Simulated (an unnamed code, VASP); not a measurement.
# MoP in two plane-wave programs, part 2 of 2

Aim: how closely do two programs agree when they are given the same cell, functional and k mesh? The cell is taken from a series of runs on this material, whose earlier steps may have relaxed, scaled, displaced or heated it; both programs get it as it stands.

VASP 6.6.1 and the unnamed code.

So far: Set-up; the unnamed code: zone-centre phonons, PBEsol.

**3. VASP: zone-centre phonons, PBEsol**

Level of this step: PBEsol; plane waves and PAW (Mo_sv, P) (VASP).

The same cell, functional, mesh and smearing now go to VASP, with its own data sets.

Lines of VASP's logs that name or quote its potential files are left out.

Input file INCAR:

```
SYSTEM = MoP
PREC = Accurate
ENCUT = 500
EDIFF = 1E-08
NELM = 120
ISMEAR = 1
SIGMA = 0.15
LREAL = .FALSE.
ALGO = Normal
GGA = PS
NBANDS = 15
LASPH = .TRUE.
LORBIT = 11
LWAVE = .FALSE.
LCHARG = .FALSE.
ISIF = 2
IBRION = 8
GGA_COMPAT = .FALSE.
KPAR = 2
```

Input file POSCAR:

```
MoP
1.0
    3.2064529190      0.0000000000      0.0000000000
   -1.6032264595      2.7768696839      0.0000000000
    0.0000000000      0.0000000000      3.1735087825
Mo P
1 1
Direct
    0.0000000000      0.0000000000      0.0000000000
    0.3333333333      0.6666666667      0.5000000000
```

Input file KPOINTS:

```
Automatic mesh
0
Gamma
16 16 12
0 0 0
```

PAW data sets: Mo_sv and P (PBE family, release 64).

Launch:

```
$ mpirun -np 2 vasp_std
```

Numbers of over 12 decimals in the logs are rounded to 6 here.

The log of the run:

```text
[banner, memory and clock lines left out]
running    2 mpi-ranks, on    1 nodes
 distrk:  each k-point on    1 cores,    2 groups
 distr:  one band on    1 cores,    1 groups

 POSCAR found type information on POSCAR MoP
 POSCAR found :  2 types and       2 ions
|                                                                             |
|               ----> ADVICE to this user running VASP <----                  |
|                                                                             |
|     You enforced a specific xc type in the INCAR file but a different       |
|     [... a line on the potential file left out ...]
|     I HOPE YOU KNOW WHAT YOU ARE DOING!                                     |
|                                                                             |

 LDA part: xc-table for (Slater+PW92), standard interpolation
 POSCAR, INCAR and KPOINTS ok, starting setup
 FFT: planning ... GRIDC
 FFT: planning ... GRID_SOFT
 FFT: planning ... GRID
 WAVECAR not read
 entering main loop
       N       E                     dE             d eps       ncg     rms          rms(c)
DAV:   1     0.114171783348E+03    0.11417E+03   -0.98278E+03  6300   0.117E+03
DAV:   2    -0.177557434524E+02   -0.13193E+03   -0.12897E+03  7840   0.322E+02
DAV:   3    -0.200903746975E+02   -0.23346E+01   -0.23177E+01  7581   0.414E+01
DAV:   4    -0.201011089882E+02   -0.10734E-01   -0.10732E-01  7735   0.321E+00
DAV:   5    -0.201011974455E+02   -0.88457E-04   -0.88454E-04  7644   0.277E-01    0.235E+01
DAV:   6    -0.191103040671E+02    0.99089E+00   -0.41224E+00  6881   0.173E+01    0.554E+00
DAV:   7    -0.190648362394E+02    0.45468E-01   -0.19086E-01  6552   0.380E+00    0.414E+00
DAV:   8    -0.190498521320E+02    0.14984E-01   -0.33120E-02  8036   0.140E+00    0.304E-01
DAV:   9    -0.190497293977E+02    0.12273E-03   -0.64205E-04  6909   0.243E-01    0.193E-01
DAV:  10    -0.190497014559E+02    0.27942E-04   -0.21924E-04  7833   0.146E-01    0.312E-02
DAV:  11    -0.190497003700E+02    0.10859E-05   -0.14864E-05  7000   0.368E-02    0.182E-02
DAV:  12    -0.190497002392E+02    0.13071E-06   -0.57743E-07  7651   0.623E-03    0.242E-03
DAV:  13    -0.190497001280E+02    0.11121E-06   -0.22238E-08  6915   0.134E-03    0.568E-04
DAV:  14    -0.190497001154E+02    0.12591E-07   -0.17199E-09  3717   0.336E-04    0.165E-04
DAV:  15    -0.190497001181E+02   -0.26489E-08   -0.45453E-10  3388   0.217E-04
   1 F= -.19049700E+02 E0= -.19049713E+02  d E =0.397730E-04
 Linear response reoptimize wavefunctions to high precision
DAV:   1    -0.190497001184E+02   -0.27740E-09   -0.94491E-11  3829   0.959E-05
DAV:   2    -0.190497001184E+02    0.36380E-11   -0.57123E-12  3276   0.227E-05
 Linear response DOF=           4
 Linear response progress:
  Degree of freedom:   1/  4
       N       E                     dE             d eps       ncg     rms          rms(c)
RMM:   1    -0.773101129029E+00   -0.77310E+00    0.40715E+00 28711   0.232E+01
RMM:   2    -0.570927656922E+00    0.20217E+00   -0.28104E-01 41124   0.413E+00    0.179E-01
RMM:   3    -0.569816280796E+00    0.11114E-02   -0.55747E-03 54588   0.562E-01    0.967E-02
RMM:   4    -0.568773679842E+00    0.10426E-02   -0.38107E-04 61020   0.172E-01    0.362E-02
RMM:   5    -0.568561837610E+00    0.21184E-03   -0.53749E-05 63447   0.501E-02    0.802E-03
RMM:   6    -0.568612183439E+00   -0.50346E-04   -0.80002E-06 56436   0.159E-02    0.167E-03
RMM:   7    -0.568629739041E+00   -0.17556E-04   -0.26397E-06 61812   0.589E-03    0.685E-04
RMM:   8    -0.568628278560E+00    0.14605E-05    0.23927E-07 60414   0.245E-03    0.101E-04
RMM:   9    -0.568630085155E+00   -0.18066E-05   -0.62142E-07 61055   0.105E-03    0.614E-05
RMM:  10    -0.568631685569E+00   -0.16004E-05   -0.17253E-07 58018   0.501E-04    0.223E-05
RMM:  11    -0.568632368615E+00   -0.68305E-06   -0.18734E-07 61306   0.257E-04    0.974E-06
RMM:  12    -0.568632245659E+00    0.12296E-06   -0.37424E-08 59496   0.119E-04    0.406E-06
RMM:  13    -0.568632345021E+00   -0.99362E-07   -0.37196E-08 60812   0.647E-05    0.235E-06
RMM:  14    -0.568632466072E+00   -0.12105E-06   -0.18257E-08 58730   0.401E-05    0.130E-06
RMM:  15    -0.568632426720E+00    0.39352E-07   -0.79161E-09 53654   0.207E-05    0.632E-07
RMM:  16    -0.568632441964E+00   -0.15245E-07   -0.63013E-09 50683   0.115E-05    0.386E-07
RMM:  17    -0.568632454395E+00   -0.12431E-07   -0.30042E-09 46337   0.734E-06    0.125E-07
RMM:  18    -0.568632457359E+00   -0.29639E-08   -0.14171E-09 30326   0.466E-06    0.124E-07
 first order change of Fermi-energy  -0.14550E-03
 force on displaced ion       1 direction 1 : -14.442  -0.001   0.000
 Linear response progress:
  Degree of freedom:   2/  4
       N       E                     dE             d eps       ncg     rms          rms(c)
RMM:   1    -0.792170683359E+00   -0.79217E+00    0.40497E+00 10161   0.231E+01
RMM:   2    -0.592623282991E+00    0.19955E+00   -0.27100E-01 14386   0.382E+00    0.157E-01
RMM:   3    -0.591794931422E+00    0.82835E-03   -0.41244E-03 17925   0.497E-01    0.848E-02
RMM:   4    -0.590769815683E+00    0.10251E-02   -0.44109E-04 18823   0.158E-01    0.239E-02
RMM:   5    -0.590644388519E+00    0.12543E-03   -0.51019E-05 21285   0.413E-02    0.136E-02
RMM:   6    -0.590585200715E+00    0.59188E-04   -0.81242E-06 19667   0.150E-02    0.979E-04
RMM:   7    -0.590593264436E+00   -0.80637E-05   -0.13299E-06 20243   0.456E-03    0.561E-04
RMM:   8    -0.590606408071E+00   -0.13144E-04   -0.26752E-07 18829   0.201E-03    0.148E-04
RMM:   9    -0.590608051052E+00   -0.16430E-05   -0.16623E-07 21472   0.774E-04    0.684E-05
RMM:  10    -0.590606310939E+00    0.17401E-05   -0.26599E-08 19685   0.418E-04    0.218E-05
RMM:  11    -0.590606709042E+00   -0.39810E-06   -0.20128E-08 19201   0.184E-04    0.136E-05
RMM:  12    -0.590607180094E+00   -0.47105E-06    0.53106E-10 19143   0.116E-04    0.584E-06
RMM:  13    -0.590607020226E+00    0.15987E-06   -0.11210E-08 18792   0.545E-05    0.364E-06
RMM:  14    -0.590607114617E+00   -0.94392E-07    0.84176E-09 19250   0.282E-05    0.113E-06
RMM:  15    -0.590607142704E+00   -0.28087E-07    0.29581E-09 21152   0.148E-05    0.273E-07
RMM:  16    -0.590607151605E+00   -0.89007E-08   -0.14393E-10 17241   0.750E-06    0.142E-07
 first order change of Fermi-energy   0.15796E-02
 force on displaced ion       1 direction 3 :   0.000  -0.000 -14.306
 Linear response progress:
  Degree of freedom:   3/  4
       N       E                     dE             d eps       ncg     rms          rms(c)
RMM:   1    -0.506526495258E-01   -0.50653E-01   -0.43480E-02 66464   0.141E+00
RMM:   2    -0.420212343847E-01    0.86314E-02   -0.32953E-03 43442   0.354E-01    0.135E-01
RMM:   3    -0.422460871317E-01   -0.22485E-03   -0.17876E-04 43971   0.774E-02    0.753E-02
RMM:   4    -0.425117111074E-01   -0.26562E-03   -0.96512E-05 44874   0.523E-02    0.150E-02
RMM:   5    -0.424914681128E-01    0.20243E-04   -0.39553E-06 46631   0.131E-02    0.348E-03
RMM:   6    -0.424911077145E-01    0.36040E-06    0.52464E-08 45339   0.197E-03    0.222E-03
RMM:   7    -0.424926261671E-01   -0.15185E-05    0.33761E-07 44691   0.927E-04    0.337E-04
RMM:   8    -0.424926865149E-01   -0.60348E-07    0.10772E-08 49592   0.218E-04    0.139E-04
RMM:   9    -0.424927028871E-01   -0.16372E-07   -0.16869E-08 46087   0.561E-05    0.537E-06
RMM:  10    -0.424927055678E-01   -0.26806E-08    0.14045E-08 46915   0.159E-05    0.237E-06
 first order change of Fermi-energy   0.43866E-04
 force on displaced ion       2 direction 1 : -14.444  -0.000   0.000
 Linear response progress:
  Degree of freedom:   4/  4
       N       E                     dE             d eps       ncg     rms          rms(c)
RMM:   1    -0.572721913120E-01   -0.57272E-01   -0.33943E-02 22297   0.162E+00
RMM:   2    -0.481228091071E-01    0.91494E-02   -0.37036E-03 15147   0.373E-01    0.122E-01
RMM:   3    -0.483287672650E-01   -0.20596E-03   -0.51733E-04 14647   0.123E-01    0.552E-02
RMM:   4    -0.486509757449E-01   -0.32221E-03   -0.18773E-04 15660   0.758E-02    0.156E-02
RMM:   5    -0.486592142811E-01   -0.82385E-05   -0.79938E-06 15438   0.240E-02    0.495E-03
RMM:   6    -0.486708071219E-01   -0.11593E-04   -0.52948E-07 15614   0.497E-03    0.332E-03
RMM:   7    -0.486713906680E-01   -0.58355E-06   -0.71149E-08 15676   0.149E-03    0.663E-04
RMM:   8    -0.486733644792E-01   -0.19738E-05   -0.79689E-09 16228   0.455E-04    0.183E-04
RMM:   9    -0.486736651035E-01   -0.30062E-06   -0.23352E-09 16231   0.106E-04    0.676E-05
RMM:  10    -0.486736471721E-01    0.17931E-07    0.21471E-08 15551   0.366E-05    0.959E-06
RMM:  11    -0.486736809028E-01   -0.33731E-07    0.12058E-08 15463   0.201E-05    0.819E-07
RMM:  12    -0.486736751876E-01    0.57152E-08    0.12575E-08 15296   0.425E-06    0.520E-07
 first order change of Fermi-energy  -0.72375E-03
 force on displaced ion       2 direction 3 :  -0.000   0.000 -14.308
 Linear response finished
```

From OUTCAR (step 3):

```text
ion  position               nearest neighbor table
   1  0.000  0.000  0.000-   2 2.44   2 2.44   2 2.44   2 2.44   2 2.44   2 2.44
   2  0.333  0.667  0.500-   1 2.44   1 2.44   1 2.44   1 2.44   1 2.44   1 2.44

  LATTYP: Found a hexagonal cell.
 ALAT       =     3.2064529190
 C/A-ratio  =     0.9897256759

 Subroutine GETGRP returns: Found 12 space group operations
 (whereof 12 operations were pure point group operations)

The static configuration has the point symmetry D_3h.

 Found    210 irreducible k-points:

   k-points           NKPTS =    210   k-points in BZ     NKDIM =    210   number of bands    NBANDS=     15

   dimension x,y,z NGX =    24 NGY =   24 NGZ =   24
   dimension x,y,z NGXF=    48 NGYF=   48 NGZF=   48

   ENCUT  =  500.0 eV  36.75 Ry    6.06 a.u.   5.85  5.85  5.79*2*pi/ulx,y,z

   NELECT =      19.0000    total number of electrons

 k-points in reciprocal lattice and weights: Automatic mesh
   0.00000000  0.00000000  0.00000000       0.000
   0.06250000  0.00000000  0.00000000       0.002
   0.12500000  0.00000000  0.00000000       0.002
   0.18750000  0.00000000  0.00000000       0.002
   0.25000000  0.00000000  0.00000000       0.002
   0.31250000  0.00000000  0.00000000       0.002
   0.37500000  0.00000000  0.00000000       0.002
   0.43750000  0.00000000  0.00000000       0.002
   0.50000000  0.00000000  0.00000000       0.001
[...]
0.37500000  0.25000000  0.50000000       0.002
   0.31250000  0.31250000  0.50000000       0.002

 average (electrostatic) potential at core
       1 -69.5194       2 -77.0366

  Total        0.0698919      0.0698919      0.0325400     -0.0000000     -0.0000000     -0.0000000
  in kB        3.9629384      3.9629384      1.8450515     -0.0000000     -0.0000000     -0.0000000
  external PRESSURE =       3.2569761 kB  Pullay stress =       0.0000000 kB

  energy-cutoff  :      500.00
  volume of cell :       28.26
      direct lattice vectors                 reciprocal lattice vectors
     3.206452919  0.000000000  0.000000000     0.311871100  0.180058864  0.000000000
    -1.603226460  2.776869684  0.000000000     0.000000000  0.360117727  0.000000000
     0.000000000  0.000000000  3.173508782     0.000000000  0.000000000  0.315108629

 POSITION                                       TOTAL-FORCE (eV/Angst)
 -----------------------------------------------------------------------------------
      0.00000      0.00000      0.00000        -0.000000      0.000000      0.000000
     -0.00000      1.85125      1.58675         0.000000     -0.000000      0.000000
 -----------------------------------------------------------------------------------
    total drift:                               -0.000000      0.000000      0.000000

 Eigenvectors and eigenvalues of the dynamical matrix
 ----------------------------------------------------

   1 f  =   12.278467 THz    77.147884 2PiTHz  409.565577 cm-1    50.779637 meV
             X         Y         Z           dx          dy          dz
      0.000000  0.000000  0.000000    -0.000008   -0.493987    0.000000
     -0.000000  1.851246  1.586754     0.000013    0.869469    0.000000

   2 f  =   12.278467 THz    77.147884 2PiTHz  409.565577 cm-1    50.779637 meV
             X         Y         Z           dx          dy          dz
      0.000000  0.000000  0.000000     0.493987   -0.000008    0.000000
     -0.000000  1.851246  1.586754    -0.869469    0.000013    0.000000

   3 f  =   12.220385 THz    76.782945 2PiTHz  407.628177 cm-1    50.539430 meV
             X         Y         Z           dx          dy          dz
      0.000000  0.000000  0.000000     0.000000    0.000000   -0.493990
     -0.000000  1.851246  1.586754     0.000000   -0.000000    0.869467

   4 f/i=    0.000408 THz     0.002562 2PiTHz    0.013603 cm-1     0.001687 meV
             X         Y         Z           dx          dy          dz
      0.000000  0.000000  0.000000     0.000000    0.000000    0.869467
     -0.000000  1.851246  1.586754     0.000000    0.000000    0.493990

   5 f/i=    0.000453 THz     0.002849 2PiTHz    0.015127 cm-1     0.001875 meV
             X         Y         Z           dx          dy          dz
      0.000000  0.000000  0.000000    -0.861433   -0.117943    0.000000
     -0.000000  1.851246  1.586754    -0.489421   -0.067009    0.000000

   6 f/i=    0.000453 THz     0.002849 2PiTHz    0.015127 cm-1     0.001875 meV
             X         Y         Z           dx          dy          dz
      0.000000  0.000000  0.000000     0.117943   -0.861433    0.000000
     -0.000000  1.851246  1.586754     0.067009   -0.489421    0.000000

 ELASTIC MODULI CONTR FROM IONIC RELAXATION (kBar)
 Direction    XX          YY          ZZ          XY          YZ          ZX
 --------------------------------------------------------------------------------
 XX        -222.5789    222.5789      0.0000      0.0000      0.0000      0.0000
 YY         222.5789   -222.5789      0.0000     -0.0000      0.0000      0.0000
 ZZ           0.0000      0.0000      0.0000      0.0000      0.0000      0.0000
 XY           0.0000     -0.0000      0.0000   -222.5789      0.0000      0.0000
 YZ           0.0000      0.0000      0.0000      0.0000      0.0000      0.0000
 ZX           0.0000      0.0000      0.0000      0.0000      0.0000      0.0000
 --------------------------------------------------------------------------------
```

**4. Side by side**

Known differences besides the potentials themselves: VASP's run holds the zone centre alone; the cutoff is 340 eV in the unnamed code and 500 eV in VASP; the unnamed code makes its cores anew for this functional, VASP keeps those of its PBE data sets; the unnamed code's log warns that its cutoff lies below the recommended one. Total energies have different zeros and are not compared.

The two programs side by side:

```csv
quantity,unnamed code,VASP,difference
optical mode 1 (cm⁻¹),407.2,407.6,-0.11 %
optical mode 2 to 3 (cm⁻¹),409.5,409.6,-0.02 %
```

Modes are paired by rising frequency, not by their patterns, so a pair may set unlike modes beside each other; they are those without the splitting of longitudinal modes.

**5. Outcome**

| Quantity | Value |
| --- | --- |
| r.m.s. difference of the optical zone-centre modes, each program's sorted by frequency (zone-centre phonons, PBEsol) | 0.26 cm⁻¹ |

**Reading.** The r.m.s. difference of the optical zone-centre modes, each program's sorted by frequency is 0.26 cm⁻¹ (zone-centre phonons, PBEsol). Such differences can come from data sets, numerical settings and the points named under the comparisons, not from the functional's error against experiment.

[Lines on the potential files, build, host, timing and source positions are cut from VASP's logs without a mark.]

[Logs are printed without paths, hosts, clocks, repeated set-up lines and the standing remarks that a program may print on its own settings, such as how far it seeks lower states.]

[Hosts, paths, dates, database ids (printed as entryN), source tags and the programs' standing remarks are cut or masked in the printed files.]

[VASP runs that did not converge can be left out without a line of their own.]
